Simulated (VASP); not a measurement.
# MoPt3 (Pmm2) in VASP: single point with PBEsol

Aim: the single point of MoPt3 with PBEsol.

All numbers are computed with VASP 6.6.1; they aren't measurements. Logs are shortened: lines on timing, memory, paths and dates and some standing lists are left out, and cuts for length are marked.

**1. The cell of the first run**

It takes space group Pmm2 (No. 25, orthorhombic). The conventional cell has a = 2.793 Å, b = 4.565 Å, c = 4.898 Å, α = 90.00°, β = 90.00°, γ = 90.00°. Mo (site symmetry mm2) has 10 Pt at 2.74 to 2.83 Å and 2 Mo at 2.79 Å within 3.6 Å. Within 3.6 Å of Pt (site symmetry mm2) lie 8 Pt at 2.76 to 2.86 Å and 4 Mo at 2.82 Å. Pt (site symmetry mm2) has 8 Pt at 2.76 to 2.83 Å and 4 Mo at 2.81 to 2.83 Å within 3.6 Å. Pt (site symmetry mm2) has 2 Mo at 2.74 Å and 10 Pt at 2.78 to 2.86 Å within 3.6 Å.

**2. Single point, PBEsol**

INCAR reads:

```
ALGO = Normal ; EDIFF = 1E-6
ENCUT = 500 ; GGA = PS
GGA_COMPAT = False ; ISIF = 2
ISMEAR = 1 ; LASPH = True
LCHARG = False ; LREAL = False
LWAVE = False ; NBANDS = 30
NELM = 120 ; PREC = Accurate
SIGMA = 0.1
```

KPOINTS reads:

```
k-points
0
Gamma
  8 5 5
```

POSCAR reads:

```
MoPt3
1.0
    2.7928690000      0.0000000000      0.0000000000
    0.0000000000      4.5646830000      0.0000000000
    0.0000000000      0.0000000000      4.8978080000
Mo Pt
1 3
Direct
    0.0000000000      0.0000000000      0.1584630000
    0.5000000000      0.5000000000      0.3379750000
    0.5000000000      0.0000000000      0.6564660000
    0.0000000000      0.5000000000      0.8470960000
```

Potentials or basis: VASP PAW PBE potentials, release 64 (Mo_sv, Pt).

On the command line:

```
> cat potpaw_PBE.64/Mo_sv/POTCAR potpaw_PBE.64/Pt/POTCAR > POTCAR
> mpirun -np 1 vasp_std > vasp.out
```

OUTCAR:

```text
EDIFF = 1E-6
   ENCUT = 500
   GGA = PS
   ISIF = 2
   ISMEAR = 1
   LASPH = True
   LREAL = False
   NELM = 120
   PREC = Accurate

 ion  position               nearest neighbor table
   1  0.000  0.000  0.158-   4 2.74   4 2.74   3 2.81   3 2.81   2 2.82   2 2.82   2 2.82   2 2.82
                             3 2.83   3 2.83
   2  0.500  0.500  0.338-   3 2.76   3 2.76   4 2.78   4 2.78   1 2.82   1 2.82   1 2.82   1 2.82
                             4 2.86   4 2.86
   3  0.500  0.000  0.656-   2 2.76   2 2.76   1 2.81   1 2.81   1 2.83   1 2.83   4 2.83   4 2.83
                             4 2.83   4 2.83
   4  0.000  0.500  0.847-   1 2.74   1 2.74   2 2.78   2 2.78   3 2.83   3 2.83   3 2.83   3 2.83
                             2 2.86   2 2.86

  LATTYP: Found a simple orthorhombic cell.
 ALAT       =     2.7928690000
 B/A-ratio  =     1.6344064115
 C/A-ratio  =     1.7536833987

  Lattice vectors:

 A1 = (   2.7928690000,   0.0000000000,   0.0000000000)
 A2 = (   0.0000000000,   4.5646830000,   0.0000000000)
 A3 = (   0.0000000000,   0.0000000000,   4.8978080000)

Analysis of symmetry for initial positions (statically):
=====================================================================
 Subroutine PRICEL returns:
 Original cell was already a primitive cell.

 Routine SETGRP: Setting up the symmetry group for a
 simple orthorhombic supercell.

 Subroutine GETGRP returns: Found  4 space group operations
 (whereof  4 operations were pure point group operations)
 out of a pool of  8 trial point group operations.

The static configuration has the point symmetry C_2v.

Analysis of symmetry for dynamics (positions and initial velocities):
=====================================================================
 Subroutine PRICEL returns:
 Original cell was already a primitive cell.

 Routine SETGRP: Setting up the symmetry group for a
 simple orthorhombic supercell.

 Subroutine GETGRP returns: Found  4 space group operations
 (whereof  4 operations were pure point group operations)
 out of a pool of  8 trial point group operations.

The dynamic configuration has the point symmetry C_2v.

 Subroutine INISYM returns: Found  4 space group operations
 (whereof  4 operations are pure point group operations),
 and found     1 'primitive' translations

----------------------------------------------------------------------------------------

                                     Primitive cell

  volume of cell :      62.4400

  direct lattice vectors                    reciprocal lattice vectors
     2.792869000  0.000000000  0.000000000     0.358054746  0.000000000  0.000000000
     0.000000000  4.564683000  0.000000000     0.000000000  0.219073263  0.000000000
     0.000000000  0.000000000  4.897808000     0.000000000  0.000000000  0.204172969

  length of vectors
     2.792869000  4.564683000  4.897808000     0.358054746  0.219073263  0.204172969

  position of ions in fractional coordinates (direct lattice)
     0.000000000  0.000000000  0.158463000
     0.500000000  0.500000000  0.337975000
     0.500000000  0.000000000  0.656466000
     0.000000000  0.500000000  0.847096000

  ion indices of the primitive-cell ions
   primitive index   ion index
                 1           1
                 2           2
                 3           3
                 4           4

----------------------------------------------------------------------------------------

 KPOINTS: k-points

Automatic generation of k-mesh.
 Grid dimensions read from file:
 generate k-points for:    8    5    5

 Generating k-lattice:

  Cartesian coordinates                     Fractional coordinates (reciprocal lattice)
     0.044756843  0.000000000  0.000000000     0.125000000  0.000000000  0.000000000
     0.000000000  0.043814653  0.000000000     0.000000000  0.200000000  0.000000000
     0.000000000  0.000000000  0.040834594     0.000000000  0.000000000  0.200000000

  Length of vectors
     0.044756843  0.043814653  0.040834594

  Shift w.r.t. Gamma in fractional coordinates (k-lattice)
     0.000000000  0.000000000  0.000000000

 Subroutine IBZKPT returns following result:
 ===========================================

 Found     45 irreducible k-points:

 Following reciprocal coordinates:
            Coordinates               Weight
  0.000000  0.000000  0.000000      1.000000
  0.125000  0.000000  0.000000      2.000000
  0.250000  0.000000  0.000000      2.000000
  0.375000  0.000000  0.000000      2.000000
  0.500000  0.000000  0.000000      1.000000
  0.000000  0.200000  0.000000      2.000000
[... 16 lines left out ...]
  0.250000  0.200000  0.200000      8.000000
  0.375000  0.200000  0.200000      8.000000
 [... further k-points ...]
   k-points           NKPTS =     45   k-points in BZ     NKDIM =     45   number of bands    NBANDS=     30
   number of dos      NEDOS =    301   number of ions     NIONS =      4
   total plane-waves  NPLWV =  25920
   dimension x,y,z NGX =    20 NGY =   36 NGZ =   36
   dimension x,y,z NGXF=    40 NGYF=   72 NGZF=   72
   ions per type =               1   3
   NGX,Y,Z   is equivalent  to a cutoff of  11.91, 13.11, 12.22 a.u.
   NGXF,Y,Z  is equivalent  to a cutoff of  23.81, 26.22, 24.44 a.u.
 SYSTEM =  unknown system
   PREC   = accura    normal or accurate (medium, high low for compatibility)
   ISTART =      0    job   : 0-new  1-cont  2-samecut
   ICHARG =      2    charge: 1-file 2-atom 10-const
   ISPIN  =      1    spin polarized calculation?
   LNONCOLLINEAR =      F non collinear calculations
   LSORBIT =      F    spin-orbit coupling
   LASPH  =      T    aspherical Exc in radial PAW
   ENCUT  =  500.0 eV  36.75 Ry    6.06 a.u.   5.09  8.32  8.93*2*pi/ulx,y,z
   NELM   =    120;   NELMIN=  2; NELMDL= -5     # of ELM steps
   EDIFF  = 0.1E-05   stopping-criterion for ELM
   LREAL  =      F    real-space projection
[... 7 lines left out ...]
   TEBEG  =    0.0;   TEEND  =   0.0 temperature during run
   PSTRESS=    0.0 pullay stress
   NELECT =      44.0000    total number of electrons
   NUPDOWN=      -1.0000    fix difference up-down
   EMIN   =  10.00;   EMAX   =-10.00  energy-range for DOS
   EFERMI =   0.00;   METHOD = LEGACY
   ISMEAR =     1;   SIGMA  =   0.10  broadening in eV -4-tet -1-fermi 0-gaus
   EFERMI_NEDOS =   21; number of points for ismear=-14 and -15
   IALGO  =     38    algorithm
   IMIX   =      4    mixing-type and parameters
     AMIX     =   0.40;   BMIX     =  1.00
     AMIX_MAG =   1.60;   BMIX_MAG =  1.00
  volume/ion in A,a.u.               =      15.61       105.34
  Fermi-wavevector in a.u.,A,eV,Ry     =   1.456816  2.752983 28.875825  2.122313
  Thomas-Fermi vector in A             =   2.573690
   LORBIT       =      0    0 simple, 1 ext, 2 COOP (PROOUT), +10 PAW based schemes
   GGA     = PS    functional components
   LHFCALC =     F    Hartree Fock is set to
   AEXX    =    0.0000 exact exchange contribution
   IVDW    =     0    specifies the selected vdW correction
   LEPSILON=     F    determine dielectric tensor
   LRPA    =     F    only Hartree local field effects (RPA)
 non-spin polarized calculation
 Methfessel and Paxton  Order N= 1 SIGMA  =   0.10
  energy-cutoff  :      500.00
  volume of cell :       62.44
 maximum number of plane-waves:      1600
   NGX = 11   NGY = 17   NGZ = 17

 number of electron      44.0000005 magnetization

 Free energy of the ion-electron system (eV)
  ---------------------------------------------------
  ext. energy  EPLUGINS =         0.00000000
  ---------------------------------------------------
  free energy    TOTEN  =       -33.37098275 eV

  energy without entropy =      -33.36753356  energy(sigma->0) =      -33.36983302

 E-fermi :  11.2151     XC(G=0): -13.4574

 val. band max:       11.2075557182   @ k =   0.1250   0.4000   0.4000
 cond. band min:      11.2324982678   @ k =   0.3750   0.0000   0.4000
 fundamental gap:      0.0249425496
 Fermi energy:        11.2150914585

 k-point     1 :       0.0000    0.0000    0.0000
  band No.  band energies     occupation
      1     -50.1956      2.00000
      2     -24.3465      2.00000
      3     -24.2995      2.00000
      4     -23.7857      2.00000
      5       1.5163      2.00000
      6       4.2398      2.00000
[... 22 lines left out ...]
     29      17.4900      0.00000
     30      19.2932      0.00000

 k-point     2 :       0.1250    0.0000    0.0000
  band No.  band energies     occupation
      1     -50.1832      2.00000
      2     -24.3347      2.00000
      3     -24.2878      2.00000
      4     -23.9019      2.00000
      5       1.9244      2.00000
      6       4.5837      2.00000
[... 22 lines left out ...]
     29      17.4735      0.00000
     30      19.7516      0.00000

 k-point     3 :       0.2500    0.0000    0.0000
  band No.  band energies     occupation
      1     -50.1531      2.00000
      2     -24.3061      2.00000
      3     -24.2596      2.00000
      4     -24.1758      2.00000
      5       3.0311      2.00000
      6       5.3506      2.00000
[... 22 lines left out ...]
     29      17.4336      0.00000
     30      18.2841      0.00000

 k-point     4 :       0.3750    0.0000    0.0000
  band No.  band energies     occupation
      1     -50.1229      2.00000
      2     -24.4412      2.00000
      3     -24.2772      2.00000
      4     -24.2310      2.00000
      5       4.4720      2.00000
      6       5.3535      2.00000
[... 22 lines left out ...]
     29      18.3489      0.00000
     30      18.5715      0.00000

 k-point     5 :       0.5000    0.0000    0.0000
  band No.  band energies     occupation
      1     -50.1103      2.00000
      2     -24.5487      2.00000
      3     -24.2652      2.00000
      4     -24.2192      2.00000
      5       5.3878      2.00000
      6       5.4442      2.00000
[... 22 lines left out ...]
     29      18.6452      0.00000
     30      19.2898      0.00000
[... 526 lines left out ...]
     29      18.0366      0.00000
     30      19.9416      0.00000

 k-point    22 :       0.1250    0.2000    0.2000
  band No.  band energies     occupation
      1     -50.1829      2.00000
      2     -24.3375      2.00000
      3     -24.2900      2.00000
      4     -23.9020      2.00000
      5       2.5928      2.00000
      6       4.6788      2.00000
[... 22 lines left out ...]
     29      18.0311      0.00000
     30      20.0131      0.00000

 k-point    23 :       0.2500    0.2000    0.2000
  band No.  band energies     occupation
      1     -50.1530      2.00000
      2     -24.3076      2.00000
      3     -24.2600      2.00000
      4     -24.1745      2.00000
      5       3.5305      2.00000
      6       5.3693      2.00000
[... 22 lines left out ...]
     29      18.4260      0.00000
     30      19.3774      0.00000

 k-point    24 :       0.3750    0.2000    0.2000
  band No.  band energies     occupation
      1     -50.1229      2.00000
      2     -24.4389      2.00000
      3     -24.2774      2.00000
      4     -24.2296      2.00000
      5       4.4387      2.00000
      6       5.1403      2.00000
[... 22 lines left out ...]
     29      18.8093      0.00000
     30      19.8539      0.00000

 [... further k-points ...]

------------------------ aborting loop because EDIFF is reached ----------------------------------------

  FORCE on cell =-STRESS in cart. coord.  units (eV):
  Direction    XX          YY          ZZ          XY          YZ          ZX
  --------------------------------------------------------------------------------------
  -------------------------------------------------------------------------------------
  Total       -4.2072206     -4.2442624     -4.6271037      0.0000000      0.0000000      0.0000000
  in kB     -107.9550387   -108.9055114   -118.7290172      0.0000000      0.0000000      0.0000000
  external PRESSURE =    -111.8631891 kB  Pullay stress =       0.0000000 kB

 VOLUME and BASIS-vectors are now :
 -----------------------------------------------------------------------------
  energy-cutoff  :      500.00
  volume of cell :       62.44
      direct lattice vectors                 reciprocal lattice vectors
     2.792869000  0.000000000  0.000000000     0.358054746  0.000000000  0.000000000
     0.000000000  4.564683000  0.000000000     0.000000000  0.219073263  0.000000000
     0.000000000  0.000000000  4.897808000     0.000000000  0.000000000  0.204172969

 POSITION                                       TOTAL-FORCE (eV/Angst)
 -----------------------------------------------------------------------------------
      0.00000      0.00000      0.77612         0.000000      0.000000      0.035484
      1.39643      2.28234      1.65534         0.000000      0.000000      0.025791
      1.39643      0.00000      3.21524         0.000000      0.000000     -0.134353
      0.00000      2.28234      4.14891         0.000000      0.000000      0.073077
 -----------------------------------------------------------------------------------
    total drift:                                0.000000      0.000000     -0.000164

  FREE ENERGIE OF THE ION-ELECTRON SYSTEM (eV)
  ---------------------------------------------------
  free  energy   TOTEN  =       -33.3709827519 eV

  energy  without entropy=      -33.3675335630  energy(sigma->0) =      -33.36983302
```

Wall time 80 s (1 thread of Intel Xeon 8481C, shared host); peak memory 0.21 GiB.

Results:

| Item | Value |
| --- | --- |
| Free energy | -33.3710 eV |
| Pressure | -11.2 GPa |
| Largest force | 0.134 eV/Å |
| Band gap on the k mesh | zero (bands 22 and 23 overlap by 1.37 eV) |

Forces in eV/Å, atoms in the order of the input:
```
Mo   0.000  0.000  0.035
Pt   0.000  0.000  0.026
Pt   0.000  0.000 -0.134
Pt   0.000  0.000  0.073
```

Stress tensor (GPa, compression positive):
```
-10.80   0.00   0.00
  0.00 -10.89   0.00
  0.00   0.00 -11.87
```

Caveat: the cell stands under tension; the PAW data sets were made with another functional, which shifts forces and pressure a little; spin-orbit coupling is left out, which moves the levels of the heavy elements.

The gap in the log of VASP goes by the Fermi energy; the results here count the filled bands.